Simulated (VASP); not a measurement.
# Y3Mg (I4/mmm) in VASP: electric field gradients with r2SCAN

Aim: the electric field gradients of Y3Mg with r2SCAN.

All numbers are computed with VASP 6.6.1; they aren't measurements. Logs are shortened: lines on timing, memory, paths and dates and some standing lists are left out, and cuts for length are marked.

### 1 The cell of the first run

Symmetry: I4/mmm, No. 139, tetragonal system. Conventional cell: a = 4.956 Å, b = 4.956 Å, c = 9.793 Å, α = 90.00°, β = 90.00°, γ = 90.00°. Y (site symmetry 4/mmm) has 8 Y at 3.48 Å and 4 Mg at 3.50 Å within 4.6 Å. Within 4.6 Å of Y (site symmetry -4m2) lie 8 Y at 3.48 to 3.50 Å and 4 Mg at 3.48 Å. Within 4.6 Å of Mg (site symmetry 4/mmm) lie 12 Y at 3.48 to 3.50 Å.

### 2 Electric field gradients, r2SCAN

Input file POSCAR:

```
Y3Mg
1.0
   -2.4781880000      2.4781880000      4.8962870000
    2.4781880000     -2.4781880000      4.8962870000
    2.4781880000      2.4781880000     -4.8962870000
Y Mg
3 1
Direct
    0.5000000000      0.5000000000      0.0000000000
    0.2500000000      0.7500000000      0.5000000000
    0.7500000000      0.2500000000      0.5000000000
    0.0000000000      0.0000000000      0.0000000000
```

Input file INCAR.step1:

```
  PREC = Accurate
  ENCUT = 520
  ISMEAR = -1
  SIGMA = 0.05
  LREAL = F
  LASPH = T
  NELM = 100
  NBANDS = 26
  GGA = PE
  ALGO = Normal
  EDIFF = 1E-4
  LWAVE = T
  LCHARG = F
```

Input file INCAR.step2:

```
  PREC = Accurate
  ENCUT = 520
  EDIFF = 1E-8
  ISMEAR = -1
  SIGMA = 0.05
  LREAL = F
  LASPH = T
  NELM = 100
  ALGO = Normal
  ISIF = 2
  LWAVE = F
  LCHARG = F
  METAGGA = R2SCAN
  LMIXTAU = T
  LEFG = T
  NBANDS = 26
  ISTART = 1
```

Input file KPOINTS:

```
Automatic mesh
0
Gamma
  9 9 9
```

Potentials or basis: VASP PAW PBE potentials, release 64 (Y_sv, Mg).

The run is started by

```
cat potpaw_PBE.64/Y_sv/POTCAR potpaw_PBE.64/Mg/POTCAR > POTCAR
cp INCAR.step1 INCAR
mpirun -np 1 vasp_std > vasp.out
cp INCAR.step2 INCAR
mpirun -np 1 vasp_std > vasp.out
```

OUTCAR:

```text
PREC = Accurate
   ENCUT = 520
   EDIFF = 1E-8
   ISMEAR = -1
   LREAL = F
   LASPH = T
   NELM = 100
   ISIF = 2
   METAGGA = R2SCAN
   ISTART = 1

 ion  position               nearest neighbor table
   1  0.500  0.500  0.000-   2 3.48   3 3.48   2 3.48   3 3.48   2 3.48   3 3.48   2 3.48   3 3.48
                             4 3.50   4 3.50   4 3.50   4 3.50
   2  0.250  0.750  0.500-   1 3.48   4 3.48   1 3.48   4 3.48   4 3.48   1 3.48   4 3.48   1 3.48
                             3 3.50   3 3.50   3 3.50   3 3.50
   3  0.750  0.250  0.500-   1 3.48   4 3.48   1 3.48   4 3.48   1 3.48   4 3.48   1 3.48   4 3.48
                             2 3.50   2 3.50   2 3.50   2 3.50
   4  0.000  0.000  0.000-   2 3.48   3 3.48   2 3.48   3 3.48   3 3.48   2 3.48   3 3.48   2 3.48
                             1 3.50   1 3.50   1 3.50   1 3.50

  LATTYP: Found a body centered tetragonal cell.
 ALAT       =     4.9563760000
 C/A-ratio  =     1.9757528485

  Lattice vectors:

 A1 = (  -2.4781880000,   2.4781880000,   4.8962870000)
 A2 = (   2.4781880000,  -2.4781880000,   4.8962870000)
 A3 = (   2.4781880000,   2.4781880000,  -4.8962870000)

Analysis of symmetry for initial positions (statically):
=====================================================================
 Subroutine PRICEL returns:
 Original cell was already a primitive cell.

 Routine SETGRP: Setting up the symmetry group for a
 body centered tetragonal supercell.

 Subroutine GETGRP returns: Found 16 space group operations
 (whereof 16 operations were pure point group operations)
 out of a pool of 16 trial point group operations.

The static configuration has the point symmetry D_4h.

Analysis of symmetry for dynamics (positions and initial velocities):
=====================================================================
 Subroutine PRICEL returns:
 Original cell was already a primitive cell.

 Routine SETGRP: Setting up the symmetry group for a
 body centered tetragonal supercell.

 Subroutine GETGRP returns: Found 16 space group operations
 (whereof 16 operations were pure point group operations)
 out of a pool of 16 trial point group operations.

The dynamic configuration has the point symmetry D_4h.

 Subroutine INISYM returns: Found 16 space group operations
 (whereof 16 operations are pure point group operations),
 and found     1 'primitive' translations

----------------------------------------------------------------------------------------

                                     Primitive cell

  volume of cell :     120.2805

  direct lattice vectors                    reciprocal lattice vectors
    -2.478188000  2.478188000  4.896287000     0.000000000  0.201760318  0.102118197
     2.478188000 -2.478188000  4.896287000     0.201760318  0.000000000  0.102118197
     2.478188000  2.478188000 -4.896287000     0.201760318  0.201760318  0.000000000

  length of vectors
     6.021333566  6.021333566  6.021333566     0.226131272  0.226131272  0.285332179

  position of ions in fractional coordinates (direct lattice)
     0.500000000  0.500000000  0.000000000
     0.250000000  0.750000000  0.500000000
     0.750000000  0.250000000  0.500000000
     0.000000000  0.000000000  0.000000000

  ion indices of the primitive-cell ions
   primitive index   ion index
                 1           1
                 2           2
                 3           3
                 4           4

----------------------------------------------------------------------------------------

 KPOINTS: Automatic mesh

Automatic generation of k-mesh.
 Grid dimensions read from file:
 generate k-points for:    9    9    9

 Generating k-lattice:

  Cartesian coordinates                     Fractional coordinates (reciprocal lattice)
     0.000000000  0.022417813  0.011346466     0.111111111  0.000000000  0.000000000
     0.022417813  0.000000000  0.011346466     0.000000000  0.111111111  0.000000000
     0.022417813  0.022417813  0.000000000     0.000000000  0.000000000  0.111111111

  Length of vectors
     0.025125697  0.025125697  0.031703575
[... 45 lines left out ...]
   PREC   = accura    normal or accurate (medium, high low for compatibility)
   ISTART =      1    job   : 0-new  1-cont  2-samecut
   ICHARG =      0    charge: 1-file 2-atom 10-const
   ISPIN  =      1    spin polarized calculation?
   LNONCOLLINEAR =      F non collinear calculations
   LSORBIT =      F    spin-orbit coupling
   LASPH  =      T    aspherical Exc in radial PAW
   ENCUT  =  520.0 eV  38.22 Ry    6.18 a.u.  11.20 11.20 11.20*2*pi/ulx,y,z
   NELM   =    100;   NELMIN=  2; NELMDL=  0     # of ELM steps
   EDIFF  = 0.1E-07   stopping-criterion for ELM
   LREAL  =      F    real-space projection
   EDIFFG = 0.1E-06   stopping-criterion for IOM
   NSW    =      0    number of steps for IOM
   IBRION =     -1    ionic relax: 0-MD 1-quasi-New 2-CG
   NFREE  =      0    steps in history (QN), initial steepest desc. (CG)
   ISIF   =      2    stress and relaxation
   ISYM   =      2    0-nonsym 1-usesym 2-fastsym
   POTIM  = 0.5000    time-step for ionic-motion
   TEBEG  =    0.0;   TEEND  =   0.0 temperature during run
   PSTRESS=    0.0 pullay stress
   NELECT =      35.0000    total number of electrons
   NUPDOWN=      -1.0000    fix difference up-down
   EMIN   =  10.00;   EMAX   =-10.00  energy-range for DOS
   EFERMI =   0.00;   METHOD = LEGACY
   ISMEAR =    -1;   SIGMA  =   0.05  broadening in eV -4-tet -1-fermi 0-gaus
   EFERMI_NEDOS =   21; number of points for ismear=-14 and -15
   IALGO  =     38    algorithm
   IMIX   =      4    mixing-type and parameters
     AMIX     =   0.40;   BMIX     =  1.00
     AMIX_MAG =   1.60;   BMIX_MAG =  1.00
  volume/ion in A,a.u.               =      30.07       202.92
  Fermi-wavevector in a.u.,A,eV,Ry     =   1.084840  2.050051 16.012398  1.176878
  Thomas-Fermi vector in A             =   2.220940
   LORBIT       =      0    0 simple, 1 ext, 2 COOP (PROOUT), +10 PAW based schemes
   METAGGA = R2SCAN    functional components
   LHFCALC =     F    Hartree Fock is set to
   AEXX    =    0.0000 exact exchange contribution
   IVDW    =     0    specifies the selected vdW correction
   LEPSILON=     F    determine dielectric tensor
   LRPA    =     F    only Hartree local field effects (RPA)
 non-spin polarized calculation
  energy-cutoff  :      520.00
  volume of cell :      120.28
 maximum number of plane-waves:      3264
 NGX is ok and might be reduce to    48
   NGX = 23   NGY = 23   NGZ = 23

 number of electron      34.9999999 magnetization

 Free energy of the ion-electron system (eV)
  ---------------------------------------------------
  ext. energy  EPLUGINS =         0.00000000
  ---------------------------------------------------
  free energy    TOTEN  =       -64.83119549 eV

  energy without entropy =      -64.77944404  energy(sigma->0) =      -64.80531976

 E-fermi :   2.9523     XC(G=0):  -9.9057

 val. band max:        2.9490664484   @ k =  -0.4444   0.2222   0.1111
 cond. band min:       2.9596518064   @ k =  -0.2222   0.4444   0.2222
 fundamental gap:      0.0105853580
 Fermi energy:         2.9522905679

 k-point     1 :       0.0000    0.0000    0.0000
  band No.  band energies     occupation
      1     -41.3384      2.00000
      2     -41.2594      2.00000
      3     -41.1976      2.00000
      4     -20.8851      2.00000
      5     -20.8126      2.00000
      6     -20.8126      2.00000
[... 685 lines left out ...]
     25       5.8894      0.00000
     26       6.0933      0.00000

 [... further k-points ...]

------------------------ aborting loop because EDIFF is reached ----------------------------------------

  FORCE on cell =-STRESS in cart. coord.  units (eV):
  Direction    XX          YY          ZZ          XY          YZ          ZX
  --------------------------------------------------------------------------------------
  -------------------------------------------------------------------------------------
  Total        0.2714266      0.2714266      0.3513179      0.0000000      0.0000000      0.0000000
  in kB        3.6154942      3.6154942      4.6796730      0.0000000      0.0000000      0.0000000
  external PRESSURE =       3.9702205 kB  Pullay stress =       0.0000000 kB

 VOLUME and BASIS-vectors are now :
 -----------------------------------------------------------------------------
  energy-cutoff  :      520.00
  volume of cell :      120.28
      direct lattice vectors                 reciprocal lattice vectors
    -2.478188000  2.478188000  4.896287000     0.000000000  0.201760318  0.102118197
     2.478188000 -2.478188000  4.896287000     0.201760318  0.000000000  0.102118197
     2.478188000  2.478188000 -4.896287000     0.201760318  0.201760318  0.000000000

 POSITION                                       TOTAL-FORCE (eV/Angst)
 -----------------------------------------------------------------------------------
      0.00000      0.00000      4.89629        -0.000000      0.000000     -0.000000
      2.47819     -0.00000      2.44814        -0.000000     -0.000000      0.000000
     -0.00000      2.47819      2.44814         0.000000     -0.000000      0.000000
      0.00000      0.00000      0.00000        -0.000000      0.000000     -0.000000
 -----------------------------------------------------------------------------------
    total drift:                                0.000000     -0.000000      0.000000

  FREE ENERGIE OF THE ION-ELECTRON SYSTEM (eV)
  ---------------------------------------------------
  free  energy   TOTEN  =       -64.8311954866 eV

  energy  without entropy=      -64.7794440407  energy(sigma->0) =      -64.80531976

 Electric field gradients (V/A^2)
---------------------------------------------------------------------
 ion       V_xx      V_yy      V_zz      V_xy      V_xz      V_yz
---------------------------------------------------------------------
   1     -20.579   -20.579    41.158    -0.000    -0.000    -0.000
   2       1.907     1.907    -3.813    -0.000    -0.000    -0.000
   3       1.907     1.907    -3.813    -0.000    -0.000    -0.000
   4      -3.252    -3.252     6.504     0.000    -0.000    -0.000
---------------------------------------------------------------------

 Electric field gradients after diagonalization (V/A^2)
 (convention: |V_zz| > |V_xx| > |V_yy|)
----------------------------------------------------------------------
 ion       V_xx      V_yy      V_zz     asymmetry (V_yy - V_xx)/ V_zz
----------------------------------------------------------------------
   1     -20.579   -20.579    41.158       0.000
   2       1.907     1.907    -3.813       0.000
   3       1.907     1.907    -3.813       0.000
   4      -3.252    -3.252     6.504       0.000
----------------------------------------------------------------------

           NMR quadrupolar parameters

 Cq : quadrupolar parameter    Cq=e*Q*V_zz/h
 eta: asymmetry parameters     (V_yy - V_xx)/ V_zz
 Q  : nuclear electric quadrupole moment in mb (millibarn)
----------------------------------------------------------------------
 ion       Cq(MHz)       eta       Q (mb)
----------------------------------------------------------------------
   1       0.100       0.000       1.000
   2      -0.009       0.000       1.000
   3      -0.009       0.000       1.000
   4       0.016       0.000       1.000
----------------------------------------------------------------------
```

Wall time 22 min (1 thread of AMD EPYC 9R45 (Zen 5), shared host); peak memory 0.49 GiB.

Results:

```yaml
Free_energy: -64.8312 eV
Pressure: 0.4 GPa
```

Stress tensor (GPa, compression positive):
```
0.36 0.00 0.00
0.00 0.36 0.00
0.00 0.00 0.47
```

Levels at points of the mesh, in eV from the Fermi level:
```csv
k point,band 15,band 16,band 17,band 18,band 19,band 20,band 21,band 22
"(0.00, 0.00, 0.00)",-1.23,-0.35,-0.24,-0.24,0.49,0.99,0.99,1.77
```

Electric field gradients, principal values (V/Å²):
```tsv
atom	least	middle	greatest (by size)
1 Y	-20.579	-20.579	41.158
2 Y	1.907	1.907	-3.813
3 Y	1.907	1.907	-3.813
4 Mg	-3.252	-3.252	6.504
```

Caveat: without QUAD_EFG the Cq values of the log hold for a quadrupole moment of 1 mb, not for the nuclei; the PAW data sets were made with another functional, which shifts forces and pressure a little.
